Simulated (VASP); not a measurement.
# Zr2Al in VASP: relaxation of the atoms with PBE+TS

Aim: the relaxation of the atoms of Zr2Al with PBE+TS.

Program: VASP 6.6.1. These are calculated values, not measurements. Logs are shortened: lines on timing, memory, paths and dates and some standing lists are left out, and cuts for length are marked.

### 1 The cell of the first run

The cell holds a slab with vacuum, 12 atoms: a = 4.900 Å, b = 4.900 Å, c = 25.387 Å, α = 90.00°, β = 90.00°, γ = 120.00°.

### 2 Relaxation of the atoms, PBE+TS (the (0 0 1) slab of Zr2Al, cut from the database cell, not relaxed)

Input file INCAR:

```
PREC = Accurate
ENCUT = 520
EDIFF = 1E-6
ISMEAR = 0
SIGMA = 0.05
LREAL = F
LASPH = T
NELM = 60
ALGO = Normal
ISIF = 2
LWAVE = F
LCHARG = F
LDIPOL = T
IDIPOL = 3
DIPOL = 0.5 0.5 0.490
GGA = PE
IVDW = 2
IBRION = 2
NSW = 60
EDIFFG = -0.01
```

Input file KPOINTS:

```
regular mesh
0
Gamma
  6 6 1
```

Input file POSCAR:

```
Zr2Al
1.0
    4.8997767790      0.0000000000      0.0000000000
   -2.4498883895      4.2433311635      0.0000000000
    0.0000000000      0.0000000000     25.3873979125
Zr Al
8 4
Selective dynamics
Direct
    0.6666666700      0.3333333400      0.2954221628  F F F
    0.0000000000      0.0000000000      0.3538729735  F F F
    0.3333333300      0.6666666600      0.4123237841  F F F
    0.0000000000      0.0000000000      0.4707745947  F F F
    0.6666666700      0.3333333400      0.5292254053  T T T
    0.0000000000      0.0000000000      0.5876762159  T T T
    0.3333333300      0.6666666600      0.6461270265  T T T
    0.0000000000      0.0000000000      0.7045778372  T T T
    0.3333333300      0.6666666600      0.2954221628  F F F
    0.6666666700      0.3333333400      0.4123237841  F F F
    0.3333333300      0.6666666600      0.5292254053  T T T
    0.6666666700      0.3333333400      0.6461270265  T T T
```

Potentials or basis: VASP PAW PBE potentials, release 64 (Zr_sv, Al).

Started as:

```console
$ cat potpaw_PBE.64/Zr_sv/POTCAR potpaw_PBE.64/Al/POTCAR > POTCAR
$ mpirun -np 1 vasp_std > vasp.out
```

OUTCAR:

```text
PREC = Accurate
   ENCUT = 520
   EDIFF = 1E-6
   ISMEAR = 0
   LREAL = F
   LASPH = T
   NELM = 60
   ISIF = 2
   GGA = PE
   IVDW = 2
   IBRION = 2
   NSW = 60
   EDIFFG = -0.01
  IVDW =   2

 ion  position               nearest neighbor table
   1  0.667  0.333  0.295-   9 2.83   9 2.83   9 2.83  10 2.97   2 3.19   2 3.19   2 3.19
   2  0.000  0.000  0.354-   4 2.97   3 3.19  10 3.19   1 3.19   9 3.19  10 3.19   3 3.19  10 3.19
                             3 3.19   1 3.19   9 3.19   9 3.19   1 3.19
   3  0.333  0.667  0.412-  10 2.83  10 2.83  10 2.83  11 2.97   9 2.97   4 3.19   2 3.19   4 3.19
                             2 3.19   2 3.19   4 3.19
   4  0.000  0.000  0.471-   6 2.97   2 2.97  11 3.19   5 3.19   3 3.19  10 3.19   5 3.19  11 3.19
                            11 3.19   5 3.19   3 3.19  10 3.19  10 3.19   3 3.19
   5  0.667  0.333  0.529-  11 2.83  11 2.83  11 2.83  10 2.97  12 2.97   4 3.19   6 3.19   4 3.19
                             4 3.19   6 3.19   6 3.19
   6  0.000  0.000  0.588-   4 2.97   8 2.97   7 3.19  11 3.19   5 3.19  12 3.19   5 3.19  12 3.19
                             7 3.19  11 3.19   7 3.19   5 3.19  11 3.19  12 3.19
   7  0.333  0.667  0.646-  12 2.83  12 2.83  12 2.83  11 2.97   6 3.19   8 3.19   6 3.19   6 3.19
                             8 3.19   8 3.19
   8  0.000  0.000  0.705-   6 2.97   7 3.19  12 3.19  12 3.19   7 3.19   7 3.19  12 3.19
   9  0.333  0.667  0.295-   1 2.83   1 2.83   1 2.83   3 2.97   2 3.19   2 3.19   2 3.19
  10  0.667  0.333  0.412-   3 2.83   3 2.83   3 2.83   5 2.97   1 2.97   2 3.19   4 3.19   2 3.19
                             4 3.19   2 3.19   4 3.19
  11  0.333  0.667  0.529-   5 2.83   5 2.83   5 2.83   3 2.97   7 2.97   4 3.19   6 3.19   4 3.19
                             4 3.19   6 3.19   6 3.19
  12  0.667  0.333  0.646-   7 2.83   7 2.83   7 2.83   5 2.97   6 3.19   8 3.19   6 3.19   6 3.19
                             8 3.19   8 3.19

  LATTYP: Found a hexagonal cell.
 ALAT       =     4.8997767790
 C/A-ratio  =     5.1813376522

  Lattice vectors:

 A1 = (   4.8997767790,   0.0000000000,   0.0000000000)
 A2 = (  -2.4498883895,   4.2433311635,   0.0000000000)
 A3 = (   0.0000000000,   0.0000000000,  25.3873979125)

Analysis of symmetry for initial positions (statically):
=====================================================================
 Subroutine PRICEL returns:
 Original cell was already a primitive cell.

 Routine SETGRP: Setting up the symmetry group for a
 hexagonal supercell.

 Subroutine GETGRP returns: Found  6 space group operations
 (whereof  6 operations were pure point group operations)
 out of a pool of 24 trial point group operations.

The static configuration has the point symmetry C_3v.

Analysis of symmetry for dynamics (positions and initial velocities):
=====================================================================
 Subroutine PRICEL returns:
 Original cell was already a primitive cell.

 Routine SETGRP: Setting up the symmetry group for a
 hexagonal supercell.

 Subroutine GETGRP returns: Found  6 space group operations
 (whereof  6 operations were pure point group operations)
 out of a pool of 24 trial point group operations.

The dynamic configuration has the point symmetry C_3v.

Analysis of constrained symmetry for selective dynamics:
=====================================================================
 Subroutine PRICEL returns:
 Original cell was already a primitive cell.

 Routine SETGRP: Setting up the symmetry group for a
 hexagonal supercell.

 Subroutine GETGRP returns: Found  6 space group operations
 (whereof  6 operations were pure point group operations)
 out of a pool of 24 trial point group operations.

The constrained configuration has the point symmetry C_3v.

 Subroutine INISYM returns: Found  6 space group operations
 (whereof  6 operations are pure point group operations),
 and found     1 'primitive' translations

----------------------------------------------------------------------------------------

                                     Primitive cell

  volume of cell :     527.8389

  direct lattice vectors                    reciprocal lattice vectors
     4.899776779  0.000000000  0.000000000     0.204090930  0.117831953  0.000000000
    -2.449888389  4.243331163  0.000000000     0.000000000  0.235663907  0.000000000
     0.000000000  0.000000000 25.387397912     0.000000000  0.000000000  0.039389622

  length of vectors
     4.899776779  4.899776779 25.387397912     0.235663907  0.235663907  0.039389622
[... 43 lines left out ...]
     0.000000000  0.000000000  0.039389622     0.000000000  0.000000000  1.000000000

  Length of vectors
     0.039277318  0.039277318  0.039389622

  Shift w.r.t. Gamma in fractional coordinates (k-lattice)
     0.000000000  0.000000000  0.000000000

 Subroutine IBZKPT returns following result:
 ===========================================

 Found      7 irreducible k-points:

 Following reciprocal coordinates:
            Coordinates               Weight
  0.000000  0.000000  0.000000      1.000000
  0.166667 -0.000000  0.000000      6.000000
  0.333333  0.000000  0.000000      6.000000
  0.500000  0.000000  0.000000      3.000000
  0.166667  0.166667  0.000000      6.000000
  0.333333  0.166667  0.000000     12.000000
  0.333333  0.333333  0.000000      2.000000
   k-points           NKPTS =      7   k-points in BZ     NKDIM =      7   number of bands    NBANDS=     64
   number of dos      NEDOS =    301   number of ions     NIONS =     12
   total plane-waves  NPLWV = 248832
   dimension x,y,z NGX =    36 NGY =   36 NGZ =  192
   dimension x,y,z NGXF=    72 NGYF=   72 NGZF=  384
   ions per type =               8   4
   NGX,Y,Z   is equivalent  to a cutoff of  12.21, 12.21, 12.57 a.u.
   NGXF,Y,Z  is equivalent  to a cutoff of  24.43, 24.43, 25.15 a.u.
 SYSTEM =  unknown system
   PREC   = accura    normal or accurate (medium, high low for compatibility)
   ISTART =      0    job   : 0-new  1-cont  2-samecut
   ICHARG =      2    charge: 1-file 2-atom 10-const
   ISPIN  =      1    spin polarized calculation?
   LNONCOLLINEAR =      F non collinear calculations
   LSORBIT =      F    spin-orbit coupling
   LASPH  =      T    aspherical Exc in radial PAW
   ENCUT  =  520.0 eV  38.22 Ry    6.18 a.u.   9.11  9.11 47.20*2*pi/ulx,y,z
   NELM   =     60;   NELMIN=  2; NELMDL= -5     # of ELM steps
   EDIFF  = 0.1E-05   stopping-criterion for ELM
   LREAL  =      F    real-space projection
   EDIFFG = -.1E-01   stopping-criterion for IOM
   NSW    =     60    number of steps for IOM
   IBRION =      2    ionic relax: 0-MD 1-quasi-New 2-CG
   NFREE  =      1    steps in history (QN), initial steepest desc. (CG)
   ISIF   =      2    stress and relaxation
   ISYM   =      2    0-nonsym 1-usesym 2-fastsym
   POTIM  = 0.5000    time-step for ionic-motion
   TEBEG  =    0.0;   TEEND  =   0.0 temperature during run
   PSTRESS=    0.0 pullay stress
   NELECT =     108.0000    total number of electrons
   NUPDOWN=      -1.0000    fix difference up-down
   EMIN   =  10.00;   EMAX   =-10.00  energy-range for DOS
   EFERMI =   0.00;   METHOD = LEGACY
   ISMEAR =     0;   SIGMA  =   0.05  broadening in eV -4-tet -1-fermi 0-gaus
   EFERMI_NEDOS =   21; number of points for ismear=-14 and -15
   IALGO  =     38    algorithm
   IMIX   =      4    mixing-type and parameters
     AMIX     =   0.40;   BMIX     =  1.00
     AMIX_MAG =   1.60;   BMIX_MAG =  1.00
  volume/ion in A,a.u.               =      43.99       296.84
  Fermi-wavevector in a.u.,A,eV,Ry     =   0.964678  1.822977 12.661626  0.930603
  Thomas-Fermi vector in A             =   2.094330
   LORBIT       =      0    0 simple, 1 ext, 2 COOP (PROOUT), +10 PAW based schemes
   GGA     = PE    functional components
   LHFCALC =     F    Hartree Fock is set to
   AEXX    =    0.0000 exact exchange contribution
   IVDW    =     2    specifies the selected vdW correction
   LEPSILON=     F    determine dielectric tensor
   LRPA    =     F    only Hartree local field effects (RPA)
 conjugate gradient relaxation of ions
 non-spin polarized calculation
 Gauss-broadening in eV      SIGMA  =   0.05
  energy-cutoff  :      520.00
  volume of cell :      527.84
 maximum number of plane-waves:     14270
   NGX = 19   NGY = 19   NGZ = 95

--------------------------------------- Ionic step        1  -------------------------------------------

 number of electron     108.0000001 magnetization

 Free energy of the ion-electron system (eV)
  ---------------------------------------------------
  ext. energy  EPLUGINS =         0.00000000
  ---------------------------------------------------
  free energy    TOTEN  =       -82.59819076 eV

  energy without entropy =      -82.57830506  energy(sigma->0) =      -82.58824791

------------------------ aborting loop because EDIFF is reached ----------------------------------------

  Tkatchenko/Scheffler method for vdW energy calculation

  Number of pair interactions contributing to vdW energy:   75840
[... 141 lines left out ...]
  FREE ENERGIE OF THE ION-ELECTRON SYSTEM (eV)
  ---------------------------------------------------
  free  energy   TOTEN  =       -90.8165544520 eV

  energy  without entropy=      -90.8042261340  energy(sigma->0) =      -90.81039029

 dipolmoment           0.000000      0.000000      0.034023 electrons x Angstroem

[... ionic steps 4 to 15 ...]

--------------------------------------- Ionic step       16  -------------------------------------------

 number of electron     108.0000001 magnetization

------------------------ aborting loop because EDIFF is reached ----------------------------------------
[... 99 lines left out ...]
--------------------------------------- Ionic step       18  -------------------------------------------

 number of electron     108.0000001 magnetization

 dipolmoment           0.000000      0.000000     -0.079938 electrons x Angstroem

 Free energy of the ion-electron system (eV)
  ---------------------------------------------------
  ext. energy  EPLUGINS =         0.00000000
  ---------------------------------------------------
  free energy    TOTEN  =       -82.61676179 eV

  energy without entropy =      -82.59858632  energy(sigma->0) =      -82.60767406

 E-fermi :   2.2711     XC(G=0):  -5.8702

 val. band max:        2.2471950011   @ k =   0.3333   0.3333   0.0000
 cond. band min:       2.2756555348   @ k =   0.1667   0.1667   0.0000
 fundamental gap:      0.0284605337
 Fermi energy:         2.2711348897

 k-point     1 :       0.0000    0.0000    0.0000
  band No.  band energies     occupation
      1     -46.7490      2.00000
      2     -46.7157      2.00000
      3     -46.2894      2.00000
      4     -46.1359      2.00000
      5     -46.1041      2.00000
      6     -46.0423      2.00000
[... 458 lines left out ...]
     63       3.5575      0.00000
     64       3.7785      0.00000

------------------------ aborting loop because EDIFF is reached ----------------------------------------

 vacuum level on the upper side and lower side of the slab       (xc-potential included)        -0.442         0.244

  Hirshfeld charges:
            ion         q(e)
   ------------------------------
      1     Zr       0.21898520
      2     Zr       0.08278687
      3     Zr       0.10837504
      4     Zr       0.06666117
      5     Zr       0.12630035
      6     Zr       0.01699058
      7     Zr       0.04382606
      8     Zr       0.18861875
      9     Al      -0.23701946
     10     Al      -0.19156611
     11     Al      -0.20079131
     12     Al      -0.22316712
[... 41 lines left out ...]
  FREE ENERGIE OF THE ION-ELECTRON SYSTEM (eV)
  ---------------------------------------------------
  free  energy   TOTEN  =       -90.9283163601 eV

  energy  without entropy=      -90.9101408909  energy(sigma->0) =      -90.91922863

 reached required accuracy - stopping structural energy minimisation

 vacuum level on the upper side and lower side of the slab         5.132         5.808
```

Run time: 49 min. Hardware: 1 thread of Intel Xeon 6975P-C (Granite Rapids), shared host; peak memory 0.7 GiB.

What came out:

* Free energy: -90.9283 eV
* Energy gained by relaxing: 18.3 meV/atom
* Ionic steps: 18
* Band gap on the k mesh: none (metal or under the smearing width)
* Hirshfeld charges: Zr +0.22, +0.08, +0.11, +0.07, +0.13, +0.02, +0.04, +0.19; Al -0.24, -0.19, -0.20, -0.22 e
* Dispersion energy per atom: -0.693 eV

Step by step:
```csv
step,energy change (eV),largest force (eV/Å),pressure (GPa)
1,0.0000,1.1791,-4.63
2,-0.0847,0.8180,-4.46
3,-0.1073,0.8581,-4.11
4,-0.1162,0.6301,-4.19
5,-0.1477,0.5440,-4.11
6,-0.1863,0.5408,-3.83
7,-0.1852,0.5420,-3.80
8,-0.2041,0.5433,-3.77
9,-0.2083,0.5764,-3.74
10,-0.2149,0.6413,-3.67
11,-0.2151,0.6673,-3.65
12,-0.2194,0.7003,-3.58
13,-0.2198,0.7388,-3.50
14,-0.2176,0.7652,-3.47
15,-0.2186,0.7577,-3.48
16,-0.2191,0.7691,-3.48
17,-0.2191,0.7686,-3.48
18,-0.2190,0.7651,-3.48
```

Final structure:
```
CELL_PARAMETERS angstrom
4.89978 0.00000 0.00000
-2.44989 4.24333 0.00000
0.00000 0.00000 25.38740
ATOMIC_POSITIONS crystal
Zr 0.66667 0.33333 0.29542
Zr 0.00000 0.00000 0.35387
Zr 0.33333 0.66667 0.41232
Zr 0.00000 0.00000 0.47077
Zr 0.66667 0.33333 0.52635
Zr 0.00000 0.00000 0.58325
Zr 0.33333 0.66667 0.63429
Zr 0.00000 0.00000 0.69127
Al 0.33333 0.66667 0.29542
Al 0.66667 0.33333 0.41232
Al 0.33333 0.66667 0.52410
Al 0.66667 0.33333 0.64493
```

Caveat: atom-pairwise D2, TS and ULG terms overbind metals.
